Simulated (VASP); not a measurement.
# O (C2/m) in VASP: single point with r2SCAN

Aim: the single point of O with r2SCAN.

Program: VASP 6.6.1. These are calculated values, not measurements. Logs are shortened: lines on timing, memory, paths and dates and some standing lists are left out, and cuts for length are marked.

## (1) The cell of the first run

The structure is monoclinic, space group C2/m (No. 12). Conventional cell: a = 3.335 Å, b = 3.335 Å, c = 4.201 Å, α = 90.00°, β = 113.03°, γ = 90.00°. O (site symmetry m) has 1 O at 1.20 Å within 1.6 Å.

## (2) Single point, r2SCAN

The input, POSCAR:

```
O
1.0
    1.6674228263     -1.6674600257     -0.0113666496
    1.6674228263      1.6674600257     -0.0113666496
   -1.6172790955      0.0000000000      3.8767992647
O
2
Direct
    0.0765385634      0.0765385634      0.1554981819
    0.9234614366      0.9234614366      0.8445018181
```

The input, INCAR.step1:

```
  PREC = Accurate
  ENCUT = 520
  ISMEAR = 0
  SIGMA = 0.1
  LREAL = F
  LASPH = T
  NELM = 100
  NBANDS = 13
  GGA = PE
  ALGO = Normal
  EDIFF = 1E-4
  LWAVE = T
  LCHARG = F
```

The input, INCAR.step2:

```
  PREC = Accurate
  ENCUT = 520
  EDIFF = 1E-6
  ISMEAR = 0
  SIGMA = 0.1
  LREAL = F
  LASPH = T
  NELM = 100
  ALGO = Normal
  ISIF = 2
  LWAVE = F
  LCHARG = T
  METAGGA = R2SCAN
  LMIXTAU = T
  LELF = T
  LVHAR = T
  NBANDS = 13
  ISTART = 1
```

The input, KPOINTS:

```
Automatic mesh
0
Gamma
  18 18 12
```

Potentials or basis: VASP PAW PBE potentials, release 64 (O).

Launch:

```sh
$ cat potpaw_PBE.64/O/POTCAR > POTCAR
$ cp INCAR.step1 INCAR
$ mpirun -np 1 vasp_std > vasp.out
$ cp INCAR.step2 INCAR
$ mpirun -np 1 vasp_std > vasp.out
```

OUTCAR:

```text
PREC = Accurate
   ENCUT = 520
   EDIFF = 1E-6
   ISMEAR = 0
   LREAL = F
   LASPH = T
   NELM = 100
   ISIF = 2
   METAGGA = R2SCAN
   ISTART = 1

 ion  position               nearest neighbor table
   1  0.077  0.077  0.155-   2 1.20
   2  0.923  0.923  0.845-   1 1.20

  LATTYP: Found a base centered monoclinic cell.
 ALAT       =     3.3349231370
 B/A-ratio  =     0.9999990748
 C/A-ratio  =     1.2595836754
 COS(beta)  =    -0.3912924053

  Lattice vectors:

 A1 = (   1.6674228263,  -1.6674600257,  -0.0113666496)
 A2 = (   1.6674228263,   1.6674600257,  -0.0113666496)
 A3 = (  -1.6172790955,   0.0000000000,   3.8767992647)

Analysis of symmetry for initial positions (statically):
=====================================================================
 Subroutine PRICEL returns:
 Original cell was already a primitive cell.

 Routine SETGRP: Setting up the symmetry group for a
 base centered monoclinic supercell.

 Subroutine GETGRP returns: Found  4 space group operations
 (whereof  4 operations were pure point group operations)
 out of a pool of  4 trial point group operations.

The static configuration has the point symmetry C_2h.

Analysis of symmetry for dynamics (positions and initial velocities):
=====================================================================
 Subroutine PRICEL returns:
 Original cell was already a primitive cell.

 Routine SETGRP: Setting up the symmetry group for a
 base centered monoclinic supercell.

 Subroutine GETGRP returns: Found  4 space group operations
 (whereof  4 operations were pure point group operations)
 out of a pool of  4 trial point group operations.

The dynamic configuration has the point symmetry C_2h.

 Subroutine INISYM returns: Found  4 space group operations
 (whereof  4 operations are pure point group operations),
 and found     1 'primitive' translations

----------------------------------------------------------------------------------------

                                     Primitive cell

  volume of cell :      21.4965

  direct lattice vectors                    reciprocal lattice vectors
     1.667422826 -1.667460026 -0.011366650     0.300719137 -0.299857263  0.125450595
     1.667422826  1.667460026 -0.011366650     0.300719137  0.299857263  0.125450595
    -1.617279096  0.000000000  3.876799265     0.001763397  0.000000000  0.258680380
[... 85 lines left out ...]
   LREAL  =      F    real-space projection
   EDIFFG = 0.1E-04   stopping-criterion for IOM
   NSW    =      0    number of steps for IOM
   IBRION =     -1    ionic relax: 0-MD 1-quasi-New 2-CG
   NFREE  =      0    steps in history (QN), initial steepest desc. (CG)
   ISIF   =      2    stress and relaxation
   ISYM   =      2    0-nonsym 1-usesym 2-fastsym
   POTIM  = 0.5000    time-step for ionic-motion
   TEBEG  =    0.0;   TEEND  =   0.0 temperature during run
   PSTRESS=    0.0 pullay stress
   NELECT =      12.0000    total number of electrons
   NUPDOWN=      -1.0000    fix difference up-down
   EMIN   =  10.00;   EMAX   =-10.00  energy-range for DOS
   EFERMI =   0.00;   METHOD = LEGACY
   ISMEAR =     0;   SIGMA  =   0.10  broadening in eV -4-tet -1-fermi 0-gaus
   EFERMI_NEDOS =   21; number of points for ismear=-14 and -15
   IALGO  =     38    algorithm
   IMIX   =      4    mixing-type and parameters
     AMIX     =   0.40;   BMIX     =  1.00
     AMIX_MAG =   1.60;   BMIX_MAG =  1.00
  volume/ion in A,a.u.               =      10.75        72.53
  Fermi-wavevector in a.u.,A,eV,Ry     =   1.347967  2.547289 24.722001  1.817016
  Thomas-Fermi vector in A             =   2.475675
   LORBIT       =      0    0 simple, 1 ext, 2 COOP (PROOUT), +10 PAW based schemes
   METAGGA = R2SCAN    functional components
   LHFCALC =     F    Hartree Fock is set to
   AEXX    =    0.0000 exact exchange contribution
   IVDW    =     0    specifies the selected vdW correction
   LEPSILON=     F    determine dielectric tensor
   LRPA    =     F    only Hartree local field effects (RPA)
 non-spin polarized calculation
 Gauss-broadening in eV      SIGMA  =   0.10
  energy-cutoff  :      520.00
  volume of cell :       21.50
 maximum number of plane-waves:       596
 NGX is ok and might be reduce to    18
   NGX =  9   NGY =  9   NGZ = 15

 number of electron      11.9999999 magnetization

 Free energy of the ion-electron system (eV)
  ---------------------------------------------------
  ext. energy  EPLUGINS =         0.00000000
  ---------------------------------------------------
  free energy    TOTEN  =       -11.36449312 eV

  energy without entropy =      -11.35696152  energy(sigma->0) =      -11.36072732

 E-fermi :   0.5262     XC(G=0): -10.2439

 val. band max:        0.5247567103   @ k =  -0.2778   0.3889   0.3333
 cond. band min:       0.5266471193   @ k =  -0.2222   0.0556   0.5000
 fundamental gap:      0.0018904089
 Fermi energy:         0.5262345980

 k-point     1 :       0.0000    0.0000    0.0000
  band No.  band energies     occupation
      1     -28.8118      2.00000
      2     -15.2989      2.00000
      3      -8.7091      2.00000
      4      -4.9705      2.00000
      5      -4.9705      2.00000
      6       2.0048      0.00000
      7       2.0049      0.00000
      8      11.2807      0.00000
      9      12.1298      0.00000
     10      13.6977      0.00000
     11      20.0265      0.00000
     12      21.8355      0.00000
     13      27.7161      0.00000
[... 354 lines left out ...]
  band No.  band energies     occupation
      1     -28.4684      2.00000
      2     -14.9022      2.00000
      3      -8.4988      2.00000
      4      -6.5427      2.00000
      5      -4.9188      2.00000
      6       0.4552      1.68485
      7       2.0560      0.00000
      8      11.3572      0.00000
      9      13.1067      0.00000
     10      15.3575      0.00000
     11      20.8189      0.00000
     12      22.9291      0.00000
     13      25.1235      0.00000

 [... further k-points ...]
[... 5 lines left out ...]
  --------------------------------------------------------------------------------------
  -------------------------------------------------------------------------------------
  Total       -0.0509076     -0.0507572      1.7607625      0.0000000      0.0000000      0.0149246
  in kB       -3.7942496     -3.7830337    131.2331890      0.0000000      0.0000000      1.1123622
  external PRESSURE =      41.2186352 kB  Pullay stress =       0.0000000 kB

 VOLUME and BASIS-vectors are now :
 -----------------------------------------------------------------------------
  energy-cutoff  :      520.00
  volume of cell :       21.50
      direct lattice vectors                 reciprocal lattice vectors
     1.667422826 -1.667460026 -0.011366650     0.300719137 -0.299857263  0.125450595
     1.667422826  1.667460026 -0.011366650     0.300719137  0.299857263  0.125450595
    -1.617279096  0.000000000  3.876799265     0.001763397  0.000000000  0.258680380

 POSITION                                       TOTAL-FORCE (eV/Angst)
 -----------------------------------------------------------------------------------
      0.00376      0.00000      0.60110         0.013950      0.000000      1.533088
      1.71381      0.00000      3.25297        -0.013950      0.000000     -1.533088
 -----------------------------------------------------------------------------------
    total drift:                               -0.000000      0.000000      0.000000

  FREE ENERGIE OF THE ION-ELECTRON SYSTEM (eV)
  ---------------------------------------------------
  free  energy   TOTEN  =       -11.3644931214 eV

  energy  without entropy=      -11.3569615150  energy(sigma->0) =      -11.36072732
```

OSZICAR.step1:

```text
N       E                     dE             d eps       ncg     rms          rms(c)
DAV:   1     0.378152175636E+02    0.37815E+02   -0.64972E+03 27425   0.862E+02
DAV:   2    -0.865523113269E+01   -0.46470E+02   -0.44480E+02 33839   0.188E+02
DAV:   3    -0.994971229122E+01   -0.12945E+01   -0.12851E+01 31838   0.283E+01
DAV:   4    -0.995333030723E+01   -0.36180E-02   -0.36178E-02 30837   0.179E+00
DAV:   5    -0.995334422307E+01   -0.13916E-04   -0.13916E-04 32381   0.103E-01    0.461E+00
DAV:   6    -0.968763950291E+01    0.26570E+00   -0.24693E-01 29657   0.453E+00    0.242E+00
DAV:   7    -0.963091409579E+01    0.56725E-01   -0.22348E-01 31262   0.421E+00    0.489E-01
DAV:   8    -0.963351420827E+01   -0.26001E-02   -0.17764E-02 27542   0.113E+00    0.659E-02
DAV:   9    -0.963352269803E+01   -0.84898E-05   -0.17821E-04 32004   0.126E-01
   1 F= -.96335227E+01 E0= -.96296772E+01  d E =-.769091E-02
```

Wall time 8.4 min (1 thread of Intel Xeon 6975P-C, shared host); peak memory 0.31 GiB.

What came out:

| Quantity | Value |
| --- | --- |
| Free energy | -11.3645 eV |
| Pressure | 4.1 GPa |
| Largest force | 1.533 eV/Å |
| Band gap on the k mesh | zero (bands 6 and 7 overlap by 2.78 eV) |

Forces in eV/Å, atoms in the order of the input:
```
O    0.014  0.000  1.533
O   -0.014  0.000 -1.533
```

Stress tensor (GPa, compression positive):
```
-0.38  0.00  0.11
 0.00 -0.38  0.00
 0.11  0.00 13.12
```

Levels at points of the mesh, in eV from the Fermi level:
```tsv
k point	band 3	band 4	band 5	band 6	band 7	band 8	band 9	band 10
(0.00, 0.00, 0.00)	-9.24	-5.50	-5.50	1.48	1.48	10.75	11.60	13.17
(0.50, 0.00, 0.00)	-9.94	-7.66	-5.06	-2.11	1.89	10.37	15.77	16.00
(0.50, 0.50, 0.00)	-8.90	-8.79	-6.84	-1.37	-1.00	11.60	11.69	18.54
(0.00, 0.00, 0.50)	-8.02	-5.54	-5.54	1.59	1.59	7.05	11.39	15.01
(0.50, 0.00, 0.50)	-9.93	-7.64	-5.06	-2.13	1.89	10.33	15.89	15.92
(0.50, 0.50, 0.50)	-8.90	-8.79	-6.84	-1.37	-1.00	11.59	11.69	18.50
```

Caveat: the standard files for N, O and F lose accuracy on very short bonds; spin is off for a triplet molecule; the PAW data sets were made with another functional, which shifts forces and pressure a little.
